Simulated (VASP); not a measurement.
# YScO2 (R-3m) in VASP: notebook

Runs on YScO2. Level: PBEsol. Tasks: single point, relaxation of cell and atoms.

Program: VASP 6.6.1. These are calculated values, not measurements. Logs are shortened: lines on timing, memory, paths and dates and some standing lists are left out, and cuts for length are marked.

## (1) The cell of the first run

It takes space group R-3m (No. 166, trigonal). The conventional cell has a = 3.540 Å, b = 3.540 Å, c = 18.086 Å, α = 90.00°, β = 90.00°, γ = 120.00°. Y (site symmetry -3m) has 6 O at 2.28 Å within 3.0 Å. Sc (site symmetry -3m) has 2 O at 1.99 Å within 2.6 Å. Within 2.6 Å of O (site symmetry 3m) lie 1 Sc at 1.99 Å and 3 Y at 2.28 Å.

## (2) Single point, PBEsol

The input, INCAR:

```
SYSTEM = YScO2
PREC = Accurate ; ENCUT = 520
EDIFF = 1E-6 ; ISMEAR = -1
SIGMA = 0.02 ; LREAL = .FALSE.
LASPH = .TRUE. ; NELM = 80
ALGO = Normal ; ISIF = 2
LWAVE = .FALSE. ; LCHARG = .FALSE.
GGA = PS ; NBANDS = 25
```

The input, KPOINTS:

```
regular mesh
0
G
  7 7 7
  0 0 0
```

The input, POSCAR:

```
YScO2
1.0
    1.7698356838      1.0218151085      6.0287535336
   -1.7698356838      1.0218151085      6.0287535336
    0.0000000000     -2.0436302170      6.0287535336
Y Sc O
1 1 2
Direct
    0.5000000000      0.5000000000      0.5000000000
    0.0000000000      0.0000000000      0.0000000000
    0.1102713043      0.1102713043      0.1102713043
    0.8897286957      0.8897286957      0.8897286957
```

Potentials or basis: VASP PAW PBE potentials, release 64 (Y_sv, Sc_sv, O).

Command:

```
> cat potpaw_PBE.64/Y_sv/POTCAR potpaw_PBE.64/Sc_sv/POTCAR potpaw_PBE.64/O/POTCAR > POTCAR
> mpirun -np 1 vasp_std > vasp.out
```

OUTCAR:

```text
SYSTEM = YScO2
   PREC = Accurate
   ENCUT = 520
   EDIFF = 1E-6
   ISMEAR = -1
   LREAL = .FALSE.
   LASPH = .TRUE.
   NELM = 80
   ISIF = 2
   GGA = PS

 ion  position               nearest neighbor table
   1  0.500  0.500  0.500-   3 2.28   3 2.28   4 2.28   4 2.28   3 2.28   4 2.28   2 3.64   2 3.64
                             2 3.64   2 3.64   2 3.64   2 3.64
   2  0.000  0.000  0.000-   3 1.99   4 1.99   1 3.64   1 3.64   1 3.64   1 3.64   1 3.64   1 3.64

   3  0.110  0.110  0.110-   2 1.99   1 2.28   1 2.28   1 2.28
   4  0.890  0.890  0.890-   2 1.99   1 2.28   1 2.28   1 2.28

  LATTYP: Found a trigonal (rhomboedric) cell.
 ALAT       =     6.3657123429
 COS(alpha) =     0.8454027121

  Lattice vectors:

 A1 = (   1.7698356838,   1.0218151085,   6.0287535336)
 A2 = (  -1.7698356838,   1.0218151085,   6.0287535336)
 A3 = (   0.0000000000,  -2.0436302170,   6.0287535336)

Analysis of symmetry for initial positions (statically):
=====================================================================
 Subroutine PRICEL returns:
 Original cell was already a primitive cell.

 Routine SETGRP: Setting up the symmetry group for a
 trigonal (rhombohedral) supercell.

 Subroutine GETGRP returns: Found 12 space group operations
 (whereof 12 operations were pure point group operations)
 out of a pool of 12 trial point group operations.

The static configuration has the point symmetry D_3d.

Analysis of symmetry for dynamics (positions and initial velocities):
=====================================================================
 Subroutine PRICEL returns:
 Original cell was already a primitive cell.

 Routine SETGRP: Setting up the symmetry group for a
 trigonal (rhombohedral) supercell.

 Subroutine GETGRP returns: Found 12 space group operations
 (whereof 12 operations were pure point group operations)
 out of a pool of 12 trial point group operations.

The dynamic configuration has the point symmetry D_3d.

 Subroutine INISYM returns: Found 12 space group operations
 (whereof 12 operations are pure point group operations),
 and found     1 'primitive' translations

----------------------------------------------------------------------------------------

                                     Primitive cell

  volume of cell :      65.4160

  direct lattice vectors                    reciprocal lattice vectors
     1.769835684  1.021815109  6.028753534     0.282512102  0.163108438  0.055290589
    -1.769835684  1.021815109  6.028753534    -0.282512102  0.163108438  0.055290589
     0.000000000 -2.043630217  6.028753534     0.000000000 -0.326216877  0.055290589

  length of vectors
     6.365712343  6.365712343  6.365712343     0.330869309  0.330869309  0.330869309

  position of ions in fractional coordinates (direct lattice)
     0.500000000  0.500000000  0.500000000
     0.000000000  0.000000000  0.000000000
     0.110271304  0.110271304  0.110271304
     0.889728696  0.889728696  0.889728696

  ion indices of the primitive-cell ions
   primitive index   ion index
                 1           1
                 2           2
                 3           3
                 4           4

----------------------------------------------------------------------------------------

 KPOINTS: regular mesh

Automatic generation of k-mesh.
 Grid dimensions read from file:
 generate k-points for:    7    7    7

 Generating k-lattice:

  Cartesian coordinates                     Fractional coordinates (reciprocal lattice)
     0.040358872  0.023301205  0.007898656     0.142857143 -0.000000000 -0.000000000
    -0.040358872  0.023301205  0.007898656    -0.000000000  0.142857143 -0.000000000
     0.000000000 -0.046602411  0.007898656    -0.000000000 -0.000000000  0.142857143

  Length of vectors
     0.047267044  0.047267044  0.047267044

  Shift w.r.t. Gamma in fractional coordinates (k-lattice)
     0.000000000  0.000000000  0.000000000

 Subroutine IBZKPT returns following result:
 ===========================================

 Found     44 irreducible k-points:

 Following reciprocal coordinates:
            Coordinates               Weight
  0.000000  0.000000  0.000000      1.000000
  0.142857 -0.000000  0.000000      6.000000
  0.285714 -0.000000  0.000000      6.000000
  0.428571 -0.000000 -0.000000      6.000000
  0.142857  0.142857  0.000000      6.000000
  0.285714  0.142857 -0.000000     12.000000
[... 16 lines left out ...]
  0.285714  0.285714  0.142857      6.000000
  0.428571  0.285714  0.142857     12.000000
 [... further k-points ...]
   k-points           NKPTS =     44   k-points in BZ     NKDIM =     44   number of bands    NBANDS=     25
   number of dos      NEDOS =    301   number of ions     NIONS =      4
   total plane-waves  NPLWV = 110592
   dimension x,y,z NGX =    48 NGY =   48 NGZ =   48
   dimension x,y,z NGXF=    96 NGYF=   96 NGZF=   96
   ions per type =               1   1   2
   NGX,Y,Z   is equivalent  to a cutoff of  12.54, 12.54, 12.54 a.u.
   NGXF,Y,Z  is equivalent  to a cutoff of  25.07, 25.07, 25.07 a.u.
 SYSTEM =  YScO2
   PREC   = accura    normal or accurate (medium, high low for compatibility)
   ISTART =      0    job   : 0-new  1-cont  2-samecut
   ICHARG =      2    charge: 1-file 2-atom 10-const
   ISPIN  =      1    spin polarized calculation?
   LNONCOLLINEAR =      F non collinear calculations
   LSORBIT =      F    spin-orbit coupling
   LASPH  =      T    aspherical Exc in radial PAW
   ENCUT  =  520.0 eV  38.22 Ry    6.18 a.u.  11.84 11.84 11.84*2*pi/ulx,y,z
   NELM   =     80;   NELMIN=  2; NELMDL= -5     # of ELM steps
   EDIFF  = 0.1E-05   stopping-criterion for ELM
   LREAL  =      F    real-space projection
   EDIFFG = 0.1E-04   stopping-criterion for IOM
   NSW    =      0    number of steps for IOM
   IBRION =     -1    ionic relax: 0-MD 1-quasi-New 2-CG
   NFREE  =      0    steps in history (QN), initial steepest desc. (CG)
   ISIF   =      2    stress and relaxation
   ISYM   =      2    0-nonsym 1-usesym 2-fastsym
   POTIM  = 0.5000    time-step for ionic-motion
   TEBEG  =    0.0;   TEEND  =   0.0 temperature during run
   PSTRESS=    0.0 pullay stress
   NELECT =      34.0000    total number of electrons
   NUPDOWN=      -1.0000    fix difference up-down
   EMIN   =  10.00;   EMAX   =-10.00  energy-range for DOS
   EFERMI =   0.00;   METHOD = LEGACY
   ISMEAR =    -1;   SIGMA  =   0.02  broadening in eV -4-tet -1-fermi 0-gaus
   EFERMI_NEDOS =   21; number of points for ismear=-14 and -15
   IALGO  =     38    algorithm
   IMIX   =      4    mixing-type and parameters
     AMIX     =   0.40;   BMIX     =  1.00
     AMIX_MAG =   1.60;   BMIX_MAG =  1.00
  volume/ion in A,a.u.               =      16.35       110.36
  Fermi-wavevector in a.u.,A,eV,Ry     =   1.316254  2.487360 23.572437  1.732525
  Thomas-Fermi vector in A             =   2.446379
   LORBIT       =      0    0 simple, 1 ext, 2 COOP (PROOUT), +10 PAW based schemes
   GGA     = PS    functional components
   LHFCALC =     F    Hartree Fock is set to
   AEXX    =    0.0000 exact exchange contribution
   IVDW    =     0    specifies the selected vdW correction
   LEPSILON=     F    determine dielectric tensor
   LRPA    =     F    only Hartree local field effects (RPA)
 non-spin polarized calculation
  energy-cutoff  :      520.00
  volume of cell :       65.42
 maximum number of plane-waves:      1804
   NGX = 23   NGY = 23   NGZ = 23

 number of electron      34.0000003 magnetization

 Free energy of the ion-electron system (eV)
  ---------------------------------------------------
  ext. energy  EPLUGINS =         0.00000000
  ---------------------------------------------------
  free energy    TOTEN  =       -35.83104308 eV

  energy without entropy =      -35.83099279  energy(sigma->0) =      -35.83101793

 E-fermi :   4.5415     XC(G=0): -10.3940

 val. band max:        4.4012711371   @ k =  -0.2857   0.2857   0.0000
 cond. band min:       4.6724646670   @ k =  -0.4286   0.2857   0.1429
 fundamental gap:      0.2711935298
 Fermi energy:         4.5415062691

 k-point     1 :       0.0000    0.0000    0.0000
  band No.  band energies     occupation
      1     -45.1838      2.00000
      2     -38.2007      2.00000
      3     -24.0900      2.00000
      4     -23.8847      2.00000
      5     -23.8847      2.00000
      6     -18.7116      2.00000
[... 17 lines left out ...]
     24       8.0547      0.00000
     25       8.3849      0.00000

 k-point     2 :       0.1429   -0.0000    0.0000
  band No.  band energies     occupation
      1     -45.1811      2.00000
      2     -38.1868      2.00000
      3     -24.0840      2.00000
      4     -23.9105      2.00000
      5     -23.8909      2.00000
      6     -18.6522      2.00000
[... 17 lines left out ...]
     24       8.5245      0.00000
     25       8.7788      0.00000

 k-point     3 :       0.2857   -0.0000    0.0000
  band No.  band energies     occupation
      1     -45.1751      2.00000
      2     -38.1552      2.00000
      3     -24.0705      2.00000
      4     -23.9680      2.00000
      5     -23.9048      2.00000
      6     -18.9456      2.00000
[... 17 lines left out ...]
     24       8.6566      0.00000
     25       9.3728      0.00000

 k-point     4 :       0.4286   -0.0000   -0.0000
  band No.  band energies     occupation
      1     -45.1702      2.00000
      2     -38.1297      2.00000
      3     -24.0597      2.00000
      4     -24.0137      2.00000
      5     -23.9159      2.00000
      6     -19.3080      2.00000
[... 17 lines left out ...]
     24       9.0311      0.00000
     25       9.4026      0.00000
[... 477 lines left out ...]
 k-point    22 :      -0.1429    0.1429    0.1429
  band No.  band energies     occupation
      1     -45.1751      2.00000
      2     -38.1552      2.00000
      3     -24.0721      2.00000
      4     -23.9681      2.00000
      5     -23.9048      2.00000
      6     -18.9288      2.00000
[... 17 lines left out ...]
     24       8.6555      0.00000
     25       9.3627      0.00000

 k-point    23 :       0.2857    0.2857    0.1429
  band No.  band energies     occupation
      1     -45.1811      2.00000
      2     -38.1868      2.00000
      3     -24.0811      2.00000
      4     -23.9106      2.00000
      5     -23.8909      2.00000
      6     -18.6795      2.00000
[... 17 lines left out ...]
     24       7.9856      0.00000
     25       8.8755      0.00000

 k-point    24 :       0.4286    0.2857    0.1429
  band No.  band energies     occupation
      1     -45.1767      2.00000
      2     -38.1640      2.00000
      3     -24.0735      2.00000
      4     -23.9487      2.00000
      5     -23.9047      2.00000
      6     -18.7190      2.00000
[... 17 lines left out ...]
     24       8.4865      0.00000
     25       9.2732      0.00000

 [... further k-points ...]

------------------------ aborting loop because EDIFF is reached ----------------------------------------

  FORCE on cell =-STRESS in cart. coord.  units (eV):
  Direction    XX          YY          ZZ          XY          YZ          ZX
  --------------------------------------------------------------------------------------
  -------------------------------------------------------------------------------------
  Total       -0.0400700     -0.0400700      0.3295425      0.0000000      0.0000000      0.0000000
  in kB       -0.9813999     -0.9813999      8.0711981      0.0000000      0.0000000      0.0000000
  external PRESSURE =       2.0361328 kB  Pullay stress =       0.0000000 kB

 VOLUME and BASIS-vectors are now :
 -----------------------------------------------------------------------------
  energy-cutoff  :      520.00
  volume of cell :       65.42
      direct lattice vectors                 reciprocal lattice vectors
     1.769835684  1.021815109  6.028753534     0.282512102  0.163108438  0.055290589
    -1.769835684  1.021815109  6.028753534    -0.282512102  0.163108438  0.055290589
     0.000000000 -2.043630217  6.028753534     0.000000000 -0.326216877  0.055290589

 POSITION                                       TOTAL-FORCE (eV/Angst)
 -----------------------------------------------------------------------------------
      0.00000      0.00000      9.04313         0.000000      0.000000      0.000000
      0.00000      0.00000      0.00000        -0.000000     -0.000000      0.000000
      0.00000      0.00000      1.99440         0.000000      0.000000      0.079619
      0.00000      0.00000     16.09187         0.000000      0.000000     -0.079619
 -----------------------------------------------------------------------------------
    total drift:                               -0.000000      0.000000      0.000000

  FREE ENERGIE OF THE ION-ELECTRON SYSTEM (eV)
  ---------------------------------------------------
  free  energy   TOTEN  =       -35.8310430759 eV

  energy  without entropy=      -35.8309927852  energy(sigma->0) =      -35.83101793
```

Wall time 7.9 min (1 thread of Intel Xeon 8259CL, shared host); peak memory 0.38 GiB.

Results:

| Item | Value |
| --- | --- |
| Free energy | -35.8310 eV |
| Pressure | 0.2 GPa |
| Largest force | 0.080 eV/Å |
| Band gap on the k mesh | 0.27 eV (least direct gap 0.30 eV) |

Forces in eV/Å, atoms in the order of the input:
```
Y    0.000  0.000  0.000
Sc   0.000  0.000  0.000
O    0.000  0.000  0.080
O    0.000  0.000 -0.080
```

Stress tensor (GPa, compression positive):
```
-0.10  0.00  0.00
 0.00 -0.10  0.00
 0.00  0.00  0.81
```

Levels at points of the mesh, in eV from the valence-band top:
```tsv
k point	band 14	band 15	band 16	band 17	band 18	band 19	band 20	band 21
(0.00, 0.00, 0.00)	-3.94	-3.74	-3.74	-3.07	1.19	1.19	2.46	2.46
```

Caveat: the PAW data sets were made with another functional, which shifts forces and pressure a little. A k mesh can miss the band edges.

## (3) Relaxation of cell and atoms, PBEsol

This run uses another cell than the first one, of 17.08 Å³/atom.

The input, INCAR:

```
PREC = Accurate ; ENCUT = 600
EDIFF = 1E-7 ; ISMEAR = -1
SIGMA = 0.02 ; LREAL = F
LASPH = T ; NELM = 80
ALGO = Normal ; ISIF = 3
LWAVE = F ; LCHARG = F
GGA = PS ; IBRION = 2
NSW = 80 ; EDIFFG = -0.01
```

The input, KPOINTS:

```
regular mesh
0
Gamma
  7 7 7
```

The input, POSCAR:

```
YScO2
1.0
    1.7932739000      1.0353471700      6.1318140300
   -1.7932739000      1.0353471700      6.1318140300
    0.0000000000     -2.0706943400      6.1318140300
Y Sc O
1 1 2
Direct
    0.5000000000      0.5000000000      0.5000000000
    0.0000000000      0.0000000000      0.0000000000
    0.1099790000      0.1099790000      0.1099790000
    0.8900210000      0.8900210000      0.8900210000
```

Potentials or basis: VASP PAW PBE potentials, release 64 (Y_sv, Sc_sv, O).

Command:

```
> cat potpaw_PBE.64/Y_sv/POTCAR potpaw_PBE.64/Sc_sv/POTCAR potpaw_PBE.64/O/POTCAR > POTCAR
> mpirun -np 1 vasp_std > vasp.out
```

Wall time 53 min (1 thread of Intel Xeon 8259CL, shared host); peak memory 0.54 GiB.

It converged, with:

```yaml
Free_energy: -35.8401 eV
Relaxed_volume: 16.36 Å³/atom
Relaxed_cell: a = 6.379 Å, b = 6.379 Å, c = 6.379 Å, α = 32.18°, β = 32.18°, γ = 32.18°
Space_group_after_relaxing_to_0.1_Å: R-3m (No. 166)
Energy_gained_by_relaxing: 11.9 meV/atom
Ionic_steps: 7
Pressure_after_relaxing: -0.1 GPa
Band_gap_on_the_k_mesh: 0.27 eV (least direct gap 0.29 eV)
```

The path:
| step | energy change (eV) | largest force (eV/Å) | pressure (GPa) | volume (Å³) |
| --- | --- | --- | --- | --- |
| 1 | 0.0000 | 0.0829 | -5.01 | 68.31 |
| 2 | -0.0098 | 0.2298 | 5.05 | 63.16 |
| 3 | -0.0466 | 0.1531 | -0.06 | 65.51 |
| 4 | -0.0466 | 0.1549 | 0.05 | 65.45 |
| 5 | -0.0474 | 0.0896 | 0.13 | 65.31 |
| 6 | -0.0478 | 0.0008 | 0.09 | 65.36 |
| 7 | -0.0478 | 0.0019 | -0.06 | 65.44 |

Final structure:
```xyz
4
Lattice="1.7680 1.0207 6.0434 -1.7680 1.0207 6.0434 0.0000 -2.0415 6.0434" Properties=species:S:1:pos:R:3 pbc="T T T"
Y     0.0000    0.0000    9.0651
Sc    0.0000    0.0000    0.0000
O     0.0000    0.0000    2.0004
O     0.0000    0.0000   16.1299
```

Levels at points of the mesh, in eV from the valence-band top:
| k point | band 14 | band 15 | band 16 | band 17 | band 18 | band 19 | band 20 | band 21 |
| --- | --- | --- | --- | --- | --- | --- | --- | --- |
| (0.00, 0.00, 0.00) | -3.96 | -3.73 | -3.73 | -3.07 | 1.19 | 1.19 | 2.45 | 2.45 |

Caveat: the PAW data sets were made with another functional, which shifts forces and pressure a little. A k mesh can miss the band edges.
